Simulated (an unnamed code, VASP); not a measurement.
# MnCl2 in two plane-wave programs, part 3 of 3

One calculation is typed for both programs; each brings its own data sets and cutoff. How far apart do they land? The structure shown is the end of the VASP relaxation below.

VASP 6.6.1 and the unnamed code.

So far: The starting structure; VASP: relaxation, r2SCAN; the unnamed code: single point, r2SCAN; Differences.

## (5) the unnamed code: band structure, r2SCAN

Level of this step: the unnamed code beside VASP: Kohn-Sham DFT, plane waves, r2SCAN (unnamed code).

With cell and atoms fixed, the geometry can't cause a difference; cores, projectors, grids and the points listed under the comparison can.

File input.yaml:

```yaml
crystal:
  lattice:
    - [3.686, 0.0, 0.0]
    - [-1.843, 3.192169638, 0.0]
    - [0.0, 0.0, 23.735]
  atoms:
    - { symbol: Cl, position: [0.0, 0.0, 0.6813070307] }
    - { symbol: Cl, position: [0.666666667, 0.333333333, 0.5647491416] }
    - { symbol: Cl, position: [0.333333333, 0.666666667, 0.4352508584] }
    - { symbol: Cl, position: [0.0, 0.0, 0.3186929693] }
    - { symbol: Mn, position: [0.333333333, 0.666666667, 0.6229530419], spin: 4.0 }
    - { symbol: Mn, position: [0.666666667, 0.333333333, 0.3770469581], spin: 4.0 }
hamiltonian:
  xc: r2scan
  pseudopotentials: { kind: paw }
magnetization:
  spin_polarized: true
kpoints:
  mp_grid: { grid: [9, 9, 1] }
  band_path:
    path:
      - [0.0, 0.0, 0.0]
      - [0.03846, 0.0, 0.0]
      - [0.07692, 0.0, 0.0]
      - [0.15385, 0.0, 0.0]
      - [0.19231, 0.0, 0.0]
      - [0.26923, 0.0, 0.0]
      - [0.30769, 0.0, 0.0]
      - [0.34615, 0.0, 0.0]
      - [0.42308, 0.0, 0.0]
      - [0.46154, 0.0, 0.0]
      - [0.5, 0.0, 0.0]
      - [0.48718, 0.02564, 0.0]
      - [0.47436, 0.05128, 0.0]
      - [0.44872, 0.10256, 0.0]
      - [0.4359, 0.12821, 0.0]
      - [0.41026, 0.17949, 0.0]
      - [0.39744, 0.20513, 0.0]
      - [0.37179, 0.25641, 0.0]
      - [0.35897, 0.28205, 0.0]
      - [0.34615, 0.30769, 0.0]
      - [0.33333, 0.33333, 0.0]
      - [0.30769, 0.30769, 0.0]
      - [0.25641, 0.25641, 0.0]
      - [0.23077, 0.23077, 0.0]
      - [0.20513, 0.20513, 0.0]
      - [0.15385, 0.15385, 0.0]
      - [0.12821, 0.12821, 0.0]
      - [0.07692, 0.07692, 0.0]
      - [0.05128, 0.05128, 0.0]
      - [0.0, 0.0, 0.0]
    npoints: 1
scf:
  occupations: { method: gaussian, width: 0.05 }
  n_extra_bands: 15
efield:
  axis: 3
  dipole_correction: true
  ramp_width: 0.04
output:
  forces: true
  eigenvalues: true
```

Command:

```
$ dft run input.yaml --threads 4 --pin off --max-ram 9216MiB --backend cpu --events-out ev --progress --plain --runs-dir out
```

Numbers of over 12 decimals in the logs are rounded to 6 here.

Output:

```text
[...]
Crystal: 6 atoms, lattice volume = 279.274 Å³
Basis set: ecut = 500 eV, 7119 PW (Γ), exchange–correlation on 108×108×720 points (64 copies of the dense FFT grid, shifted against one another)
Bands: 44, of which v1, the nominal top of the filled ones, is band 29 counted from 1 (28 counted from 0)
[...]
k-point 1 ↑: bands = [... 25 lower, -3.2630, -3.1672, -3.1326, -2.9439, -2.8376, -1.6065, -1.5739, -1.4341, ... 11 higher]
  k-point 2 ↑: bands = [... 25 lower, -3.3719, -3.0694, -3.0380, -2.9342, -2.8270, -1.9454, -1.7593, -1.5149, ... 11 higher]
  k-point 11 ↓: bands = [... 25 lower, 2.2258, 2.4175, 2.4251, 2.4264, 2.4264, 3.0548, 3.1276, 3.1276, ... 11 higher]
[key lines of the parts left out:]
SCF converged after 22 iterations
Magnetization: 10.0000 μB (34.0000 up, 24.0000 down)
Free energy (F): -12151.736376 eV
Fermi energy:    0.083709 eV
Dipole field:    D = -0.000000 V/Å  (p = -0.000000 e·Å, saw-weighted, corrected)
Work function:   Φ+ = 5.4191 eV   Φ− = 5.4191 eV
```

Wall time 43 s (4 threads of Arm Neoverse V2, shared host); peak memory 1.3 GiB.

## (6) VASP: band structure, r2SCAN

The same cell, functional, mesh and smearing now go to VASP, with its own data sets and cutoff.

File INCAR:

```
SYSTEM = MnCl2
PREC = Normal
ENCUT = 300
EDIFF = 1E-06
NELM = 120
ISMEAR = 0
SIGMA = 0.05
LREAL = .FALSE.
ALGO = Normal
METAGGA = R2SCAN
LASPH = .TRUE.
NBANDS = 45
ISPIN = 2
MAGMOM = 0 0 0 0 4 4
LMAXMIX = 4
LORBIT = 11
LWAVE = .FALSE.
LCHARG = .TRUE.
IDIPOL = 3
LDIPOL = .TRUE.
DIPOL = 0.5 0.5 0.5
LVHAR = .TRUE.
LVACPOTAV = .TRUE.
LELF = .TRUE.
NEDOS = 1500
```

File POSCAR:

```
MnCl2
1.0
    3.6860000000      0.0000000000      0.0000000000
   -1.8430000000      3.1921696380      0.0000000000
    0.0000000000      0.0000000000     23.7350000000
Cl Mn
4 2
Direct
    0.0000000000      0.0000000000      0.6813070307
    0.6666666670      0.3333333330      0.5647491416
    0.3333333330      0.6666666670      0.4352508584
    0.0000000000      0.0000000000      0.3186929693
    0.3333333330      0.6666666670      0.6229530419
    0.6666666670      0.3333333330      0.3770469581
```

File KPOINTS:

```
Automatic mesh
0
Gamma
9 9 1
0 0 0
```

File KPOINTS_OPT:

```
Line mode
14
Line-mode
Reciprocal
  0.00000000   0.00000000   0.00000000 GAMMA
  0.50000000   0.00000000   0.00000000 M

  0.50000000   0.00000000   0.00000000 M
  0.33333333   0.33333333   0.00000000 K

  0.33333333   0.33333333   0.00000000 K
  0.00000000   0.00000000   0.00000000 GAMMA
```

Potentials, in the order of the species: Cl and Mn (PBE family, release 64).

Command:

```
$ mpirun -np 2 vasp_std
```

Output:

```text
[banner, memory and clock lines left out]
running    2 mpi-ranks, on    1 nodes
[...]
[... a notice as in an earlier step ...]

 LDA part: xc-table for (None), standard interpolation
|                                                                             |
|           W    W    AA    RRRRR   N    N  II  N    N   GGGG   !!!           |
|           W    W   A  A   R    R  NN   N  II  NN   N  G    G  !!!           |
|           W    W  A    A  R    R  N N  N  II  N N  N  G       !!!           |
|           W WW W  AAAAAA  RRRRR   N  N N  II  N  N N  G  GGG   !            |
|           WW  WW  A    A  R   R   N   NN  II  N   NN  G    G                |
|           W    W  A    A  R    R  N    N  II  N    N   GGGG   !!!           |
|                                                                             |
|     The number of bands has been changed from the values supplied in        |
|     The orbitals not found in the WAVECAR file will be initialized with     |
|     random numbers, which is usually adequate. For correlated               |
[...]
1 F= -.63339039E+02 E0= -.63339039E+02  d E =-.603190E-12  mag=     9.9998
 Start KPOINTS_OPT (optional k-point list driver)
k-point batch [1-12\42]
       N       E                     dE             ncg
DAV:   1     0.868408001789E+02   -0.43889E+04     2208
DAV:   2    -0.329514095980E+04   -0.33820E+04     2542
DAV:   3    -0.371007291258E+04   -0.41493E+03     2744
DAV:   4    -0.372479384212E+04   -0.14721E+02     2734
DAV:   5    -0.372532798223E+04   -0.53414E+00     3102
DAV:   6    -0.372535267741E+04   -0.24695E-01     2948
DAV:   7    -0.372535344114E+04   -0.76373E-03     3228
DAV:   8    -0.372535346605E+04   -0.24908E-04     2694
DAV:   9    -0.372535346625E+04   -0.19954E-06     2000
[...]
k-point batch [37-42\42]
       N       E                     dE             ncg
DAV:   1     0.507893100506E+04   -0.50824E+03     1104
DAV:   2     0.333158312482E+04   -0.17473E+04     1296
DAV:   3     0.311110497106E+04   -0.22048E+03     1360
DAV:   4     0.310352221194E+04   -0.75828E+01     1374
DAV:   5     0.310323175997E+04   -0.29045E+00     1534
DAV:   6     0.310321783758E+04   -0.13922E-01     1510
DAV:   7     0.310321738271E+04   -0.45487E-03     1608
DAV:   8     0.310321738010E+04   -0.26052E-05     1380
DAV:   9     0.310321738002E+04   -0.81222E-07     1002
```

Hardware: 2 MPI ranks of Intel Xeon 6975P-C (Granite Rapids), shared host.

From OUTCAR (step 6):

```text
  Total       -0.0128409     -0.0128409      0.0695712      0.0000000      0.0000000      0.0000000
  in kB       -0.0736672     -0.0736672      0.3991254      0.0000000      0.0000000      0.0000000
  external PRESSURE =       0.0839304 kB  Pullay stress =       0.0000000 kB

 POSITION                                       TOTAL-FORCE (eV/Angst)
 -----------------------------------------------------------------------------------
      0.00000      0.00000     16.17082        -0.000000      0.000000      0.016919
      1.84300      1.06406     13.40432        -0.000000     -0.000000      0.019313
     -0.00000      2.12811     10.33068         0.000000      0.000000     -0.019313
      0.00000      0.00000      7.56418         0.000000      0.000000     -0.016919
     -0.00000      2.12811     14.78579         0.000000     -0.000000      0.020846
      1.84300      1.06406      8.94921         0.000000      0.000000     -0.020846
 -----------------------------------------------------------------------------------
    total drift:                                0.000000      0.000000      0.000000

  FREE ENERGIE OF THE ION-ELECTRON SYSTEM (eV)
  ---------------------------------------------------
  free  energy   TOTEN  =       -63.3390394401 eV

  energy  without entropy=      -63.3390394401  energy(sigma->0) =      -63.33903944

[... 2 parts as in an earlier step ...]

[... 2 further parts left out ...]
[key lines of the parts left out:]
E-fermi :  -2.6096
```

With spin, VASP writes an ELF for each channel.

## (7) Differences

Both answers:

```
          quantity  unnamed  VASP  difference
 total moment (μB)   10.00  10.00        0.00
moment on Mn5 (μB)    4.46   4.53       -0.07
moment on Mn6 (μB)    4.46   4.53       -0.07
moment on Cl2 (μB)    0.10   0.09       +0.01
moment on Cl3 (μB)    0.10   0.09       +0.01
moment on Cl1 (μB)    0.10   0.09       +0.01
moment on Cl4 (μB)    0.10   0.09       +0.01
```

At this near-relaxed geometry the largest component of a force difference is 7 meV/Å.

## (8) Outcome

```json
{"difference in gap on the k mesh (single point, r2SCAN)": "-0.0047 eV", "difference in total moment (band structure, r2SCAN)": "2.0e-4 μB"}
```

In words: The difference in gap on the k mesh is -0.0047 eV (single point, r2SCAN), within the 0.08 eV picked in this series as the mark of a large difference. How closely two codes agree says nothing of how well the functional describes the real material.

[Lines on the potential files, build, host, timing and source positions are cut from VASP's logs without a mark.]

[Logs are printed without paths, hosts, clocks, repeated set-up lines and the standing remarks that a program may print on its own settings, such as how far it seeks lower states.]

[Hosts, paths, dates, database ids (printed as entryN), source tags and the programs' standing remarks are cut or masked in the printed files.]
